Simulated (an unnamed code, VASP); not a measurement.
# Cross-check of AlCo between VASP and the unnamed code, part 2 of 2

Wanted: the spread between two codes on one cell, functional and k mesh. The cell is taken from a series of runs on this material, whose earlier steps may have relaxed, scaled, displaced or heated it; both programs get it as it stands.

VASP 6.6.1 and the unnamed code.

So far: The structure; VASP: zone-centre phonons, LDA.

**3. The unnamed code: zone-centre phonons, LDA**

Level of this step: the unnamed code beside VASP: Kohn-Sham DFT, plane waves, LDA (unnamed code).

The unnamed code runs on its PAW soft_1 files.

The same cell, functional (in two slightly different forms), mesh and smearing now go to the unnamed code, which takes its cutoff from its data sets.

input.yaml reads:

```yaml
crystal:
  lattice:
    - [2.7657048441, -0.028237317, 0.0]
    - [-0.028237317, 2.7657048441, 0.0]
    - [0.0, 0.0, 2.8228245306]
  atoms:
    - { symbol: Al, position: [0.0, 0.0, 0.0] }
    - { symbol: Co, position: [0.5, 0.5, 0.5] }
kpoints:
  mp_grid: { grid: [16, 16, 16] }
hamiltonian:
  xc: lda
  pseudopotentials: { kind: paw, paw: { folder: soft_1 }, xc_functional: pbe }
scf:
  occupations: { method: methfessel_paxton, width: 0.2 }
output:
  eigenvalues: true
phonons:
  method: dfpt
```

Started as:

```console
> dft run input.yaml --threads 4 --pin off --max-ram 10240MiB --backend cpu --events-out ev --progress --plain --runs-dir out
```

Numbers of over 12 decimals in the logs are rounded to 6 here.

What it wrote:

```text
zone centre: on kpoints.mp_grid the ground state, and the responses unless they are solved on pairs of k-points, stand on 1170 of the mesh's 4096 k-points, reduced under 4 symmetry operations, with k and −k counted as one. Each operation leaves every solved displacement unchanged or reverses it
Engine: dft, aarch64-unknown-linux-gnu
Pseudopotentials: kind: paw
Pseudopotential: Al, paw, valence charge 3, recommended cutoff 420 eV (normal), soft_1/Al.paw
Pseudopotential: Co, paw, valence charge 17, recommended cutoff 420 eV (normal), soft_1/Co.paw
Functional definition: SPW92
  exchange = slater_x
  correlation = pw_c
Crystal: 2 atoms, lattice volume = 21.590 Å³
Basis set: ecut = 420 eV, 437 PW (Γ), exchange–correlation on 40×40×40 points (8 copies of the dense FFT grid, shifted against one another)
Bands: 14, of which v1, the nominal top of the filled ones, is band 10 counted from 1 (9 counted from 0)
Symmetry: 8 space group operations
k-points: 1170 of 4096 (irreducible under 4 space group operations)
Non-local potential: Al, projectors of the file, l = 0: 2, l = 1: 2, l = 2: 1
Non-local potential: Co, projectors of the file, l = 0: 3, l = 1: 2, l = 2: 3, l = 3: 1
PAW form: soft (Blöchl's): semilocal exchange-correlation on the pseudo side does not see the compensation charge
PAW frozen core: Al, regenerated for the run's functional, and the local potential with it (the file was generated under x = pbe(κ = 0.804, μ = 0.219515), c = pbe(β = 0.066725))
PAW frozen core: Co, regenerated for the run's functional, and the local potential with it (the file was generated under x = pbe(κ = 0.804, μ = 0.219515), c = pbe(β = 0.066725))
PAW one-centre angular grid: Al, 110 points (default); XC on 64 Gauss nodes
PAW one-centre angular grid: Co, 590 points (default); XC on 64 Gauss nodes
Initial density: superposition of atomic densities (chi_scale 0.1, normalization cell, long waves kept (reshape's long-wave potential 0.00 eV rms))
Initial wavefunctions: pseudopotential atomic-orbital guess
Functional: x = slater, c = lda
SCF iter   1: F=—  HF=-5577.237470 eV  |F-HF|=—  |Δ(HF+E_count)|=         —  Δρ=6.86e-2  dr2=8.96e-1  ethr=3.10e-3  ⟨swp⟩=4.1  Hψ=74658  notcnv=0
preconditioner: auto → none  [metal: Δε(μ)=0.008 eV  Ē_g=8.994 eV  σ=0.200 eV  W_gap=0.03  n_scr=6 (ndim 8)  ℏωp=27.7 eV  f_vac=0.000  D(μ)=0.84/eV (n_scr^D=6)  sad-step TF]
SCF iter   2: F=—  HF=-5577.198348 eV  |F-HF|=—  |Δ(HF+E_count)|=   3.91e-2  S|Δr|=    0.00e0  Δρ=7.73e-2  dr2=1.14e0  ethr=3.10e-3  ⟨swp⟩=1.0  Hψ=25743  notcnv=0
SCF iter   3: F=—  HF=-5577.000265 eV  |F-HF|=—  |Δ(HF+E_count)|=   1.98e-1  S|Δr|=    0.00e0  Δρ=1.46e-2  dr2=3.78e-2  ethr=3.10e-3  ⟨swp⟩=2.2  Hψ=22903  notcnv=0
SCF iter   4: F=—  HF=-5576.992204 eV  |F-HF|=—  |Δ(HF+E_count)|=   8.06e-3  S|Δr|=    0.00e0  Δρ=1.08e-3  dr2=1.25e-4  ethr=1.89e-4  ⟨swp⟩=1.1  Hψ=25134  notcnv=0  defer=20
SCF iter   5: F=—  HF=-5576.992202 eV  |F-HF|=—  |Δ(HF+E_count)|=   1.93e-6  S|Δr|=    0.00e0  Δρ=2.97e-4  dr2=8.48e-6  ethr=6.26e-7  ⟨swp⟩=2.0  Hψ=23273  notcnv=0  defer=20
SCF iter   6: F=—  HF=-5576.992194 eV  |F-HF|=—  |Δ(HF+E_count)|=   8.19e-6  S|Δr|=    0.00e0  Δρ=4.14e-5  dr2=2.07e-7  ethr=4.24e-8  ⟨swp⟩=2.4  Hψ=24661  notcnv=0  defer=20
SCF iter   7: F=—  HF=-5576.992194 eV  |F-HF|=—  |Δ(HF+E_count)|=   3.98e-7  S|Δr|=    0.00e0  Δρ=3.44e-6  dr2=1.01e-9  ethr=1.04e-9  ⟨swp⟩=2.4  Hψ=24416  notcnv=0  defer=20
SCF iter   8: F=—  HF=-5576.992194 eV  |F-HF|=—  |Δ(HF+E_count)|=  4.35e-10  S|Δr|=    0.00e0  Δρ=6.14e-7  dr2=4.51e-11  ethr=5.05e-12  ⟨swp⟩=2.4  Hψ=26315  notcnv=0  defer=20
SCF iter   9: F=-5576.992194 eV  HF=-5576.992194 eV  |F-HF|=9.09e-13  |Δ(HF+E_count)|=  1.36e-11  S|Δr|=    0.00e0  Δρ=6.59e-8  dr2=5.79e-13  ethr=1.00e-12  ⟨swp⟩=5.1  Hψ=69184  notcnv=0
SCF 1 converged in 9 iterations: F = -5576.992194 eV  dr2 = 5.79e-13
  greatest PAW one-centre occupation: 1.002 electrons in one spin orbital (limit 2), on the Co atom at site 1 (counted from 0), in its partial waves of l = 1
DFPT response loops at Γ: preconditioner auto → Kerker (q_TF=auto, 2.694 Å⁻¹) (partly filled bands, converged f_vac=0.000); β = 1.00, the filter's whole step (`scf.mixing.beta` (0.50) is not read by the response loops under this deck's `scf.mixing.preconditioner`; to damp them name `kerker` or `kerker_dos`, under which they read `scf.mixing.beta`, and type it under 1.00, their step now; both keys bind the ground state too); Broyden in place of MSR1
SCF converged after 9 iterations
Stability not checked: this state was not tested for a lower state beside it, because cold or Methfessel-Paxton smearing, or corrected tetrahedra, fill the levels in a way that the test cannot read (fill_not_monotonic; see scf.lower_state_search)
Free energy (F): -5576.992194 eV
Harris-Foulkes:  -5576.992194 eV  (|F-HF|=9.09e-13)
Internal energy: -5576.993005 eV  (E = F + TS)
E sigma→0 (E₀):  -5576.992397 eV
Entropy (-TS):   0.000811 eV (0.406 meV/atom)
Fermi energy:    15.362432 eV
Step filling:    the computed levels leave a gap of 0.0046 eV = 0.0 smearing widths at the electron count; against every level under it full and every level over it empty, smearing changes F+E_penalty+E_count by +0.225 meV and its σ→0 estimate by +0.022 meV
--- Per-component energies (eV) ---
  E_band       = -265.490348
  E_kinetic    = 325.225076
  E_local      = -3412.044759  (includes V_loc(G=0)·N_el)
  E_nonlocal   = 453.926111
  E_hartree    = 1544.656439
  E_xc         = -132.660672
  E_vxc        = -152.541362  (∫ρ·V_xc dr)
  E_paw        = -1959.068692  (= ΣΔE_a)
  E_vpaw       = -569.368278  (= ΣTr[D̂ρ^β])
  E_aug_tail   = -0.000023  (compensation charges beyond the density's cutoff)
  E_ewald      = -2397.500453
  E_core_change = 0.473968  (= ΣΔE_core)
  E_smearing   = 0.000811  (= −TS)
  E_closure    = -0.000000  (closes the sum)
  Σ components = -5576.992194   (vs F -5576.992194, Δ=0.00e0)
--- Band table (eV; the first three rows and the last of 1170) ---
  k-point 0: bands = [... 6 lower, 12.0593, 14.4196, 14.4863, 14.5340, 21.1375, 21.8612, 21.9721, 24.3534]
  k-point 1: bands = [... 6 lower, 12.0804, 14.3781, 14.4463, 14.5383, 20.4482, 21.9677, 22.0756, 24.4820]
  k-point 2: bands = [... 6 lower, 12.1414, 14.2640, 14.3362, 14.5507, 19.1635, 22.2764, 22.3769, 24.4264]
  k-point 1169: bands = [... 6 lower, 11.1544, 15.0837, 15.1611, 17.6272, 17.6881, 17.9530, 20.0626, 20.9643]
--- Phonons (Γ-DFPT): 4 representative perturbations + reference, on 1170 of 4096 k-points (Σ response iterations 12) ---
  k mesh reduced under 4 symmetry operations, with k and −k counted as one. Each operation leaves every solved displacement unchanged or reverses it
  ASR residual: 1.635e-5 → 0.000e0 eV/Å²; symmetrization residual: 1.470e-6 eV/Å²
  ASR residual per site (eV/Å²): 9.65e-6 1.63e-5
  Γ frequencies (cm⁻¹): 0.00 0.00 0.00 335.63 353.19 365.88
  non-analytic LO–TO correction: not included (Born effective charges unavailable; polar crystals: no LO–TO splitting at Γ)
```

It took 28 s on 4 threads of Arm Neoverse V2, shared host; peak memory 1.3 GiB.

**4. Comparison**

Known differences besides the potentials themselves: the data sets hold 20 valence electrons in the unnamed code (on its PAW soft_1 files) and 12 in VASP; the cutoff is 420 eV in the unnamed code and 600 eV in VASP; VASP's log shows a relativistic correction to its local exchange, the unnamed code's none. Total energies have different zeros and are not compared.

Compared:

| quantity | unnamed code | VASP | difference |
| --- | --- | --- | --- |
| optical mode 1 (cm⁻¹) | 335.6 | 337.4 | -0.52 % |
| optical mode 2 (cm⁻¹) | 353.2 | 355.1 | -0.55 % |
| optical mode 3 (cm⁻¹) | 365.9 | 367.7 | -0.50 % |

Modes are paired by rising frequency, not by their patterns, so a pair may set unlike modes beside each other; they are those without the splitting of longitudinal modes.

**5. Outcome**

```yaml
r_m_s_difference_of_the_optical_zone_centre_modes_each_program_s_sorted_by_frequency_zone_centre_phonons_lda: 1.8 cm⁻¹
difference_in_optical_mode_2_zone_centre_phonons_lda: -0.5 %
```

The r.m.s. difference of the optical zone-centre modes, each program's sorted by frequency is 1.8 cm⁻¹ (zone-centre phonons, LDA). The data sets hold unlike numbers of valence electrons (20 in the unnamed code and 12 in VASP), so part of the differences may come from the potentials. Among the rows given in per cent, the largest difference of the zone-centre phonons, LDA pair is in optical mode 2, -0.5 %. How closely two codes agree says nothing of how well the functional describes the real material.

[Lines on the potential files, build, host, timing and source positions are cut from VASP's logs without a mark.]

[Logs are printed without paths, hosts, clocks, repeated set-up lines and the standing remarks that a program may print on its own settings, such as how far it seeks lower states.]

[Hosts, paths, dates, database ids (printed as entryN), source tags and the programs' standing remarks are cut or masked in the printed files.]

[VASP runs that did not converge can be left out without a line of their own.]
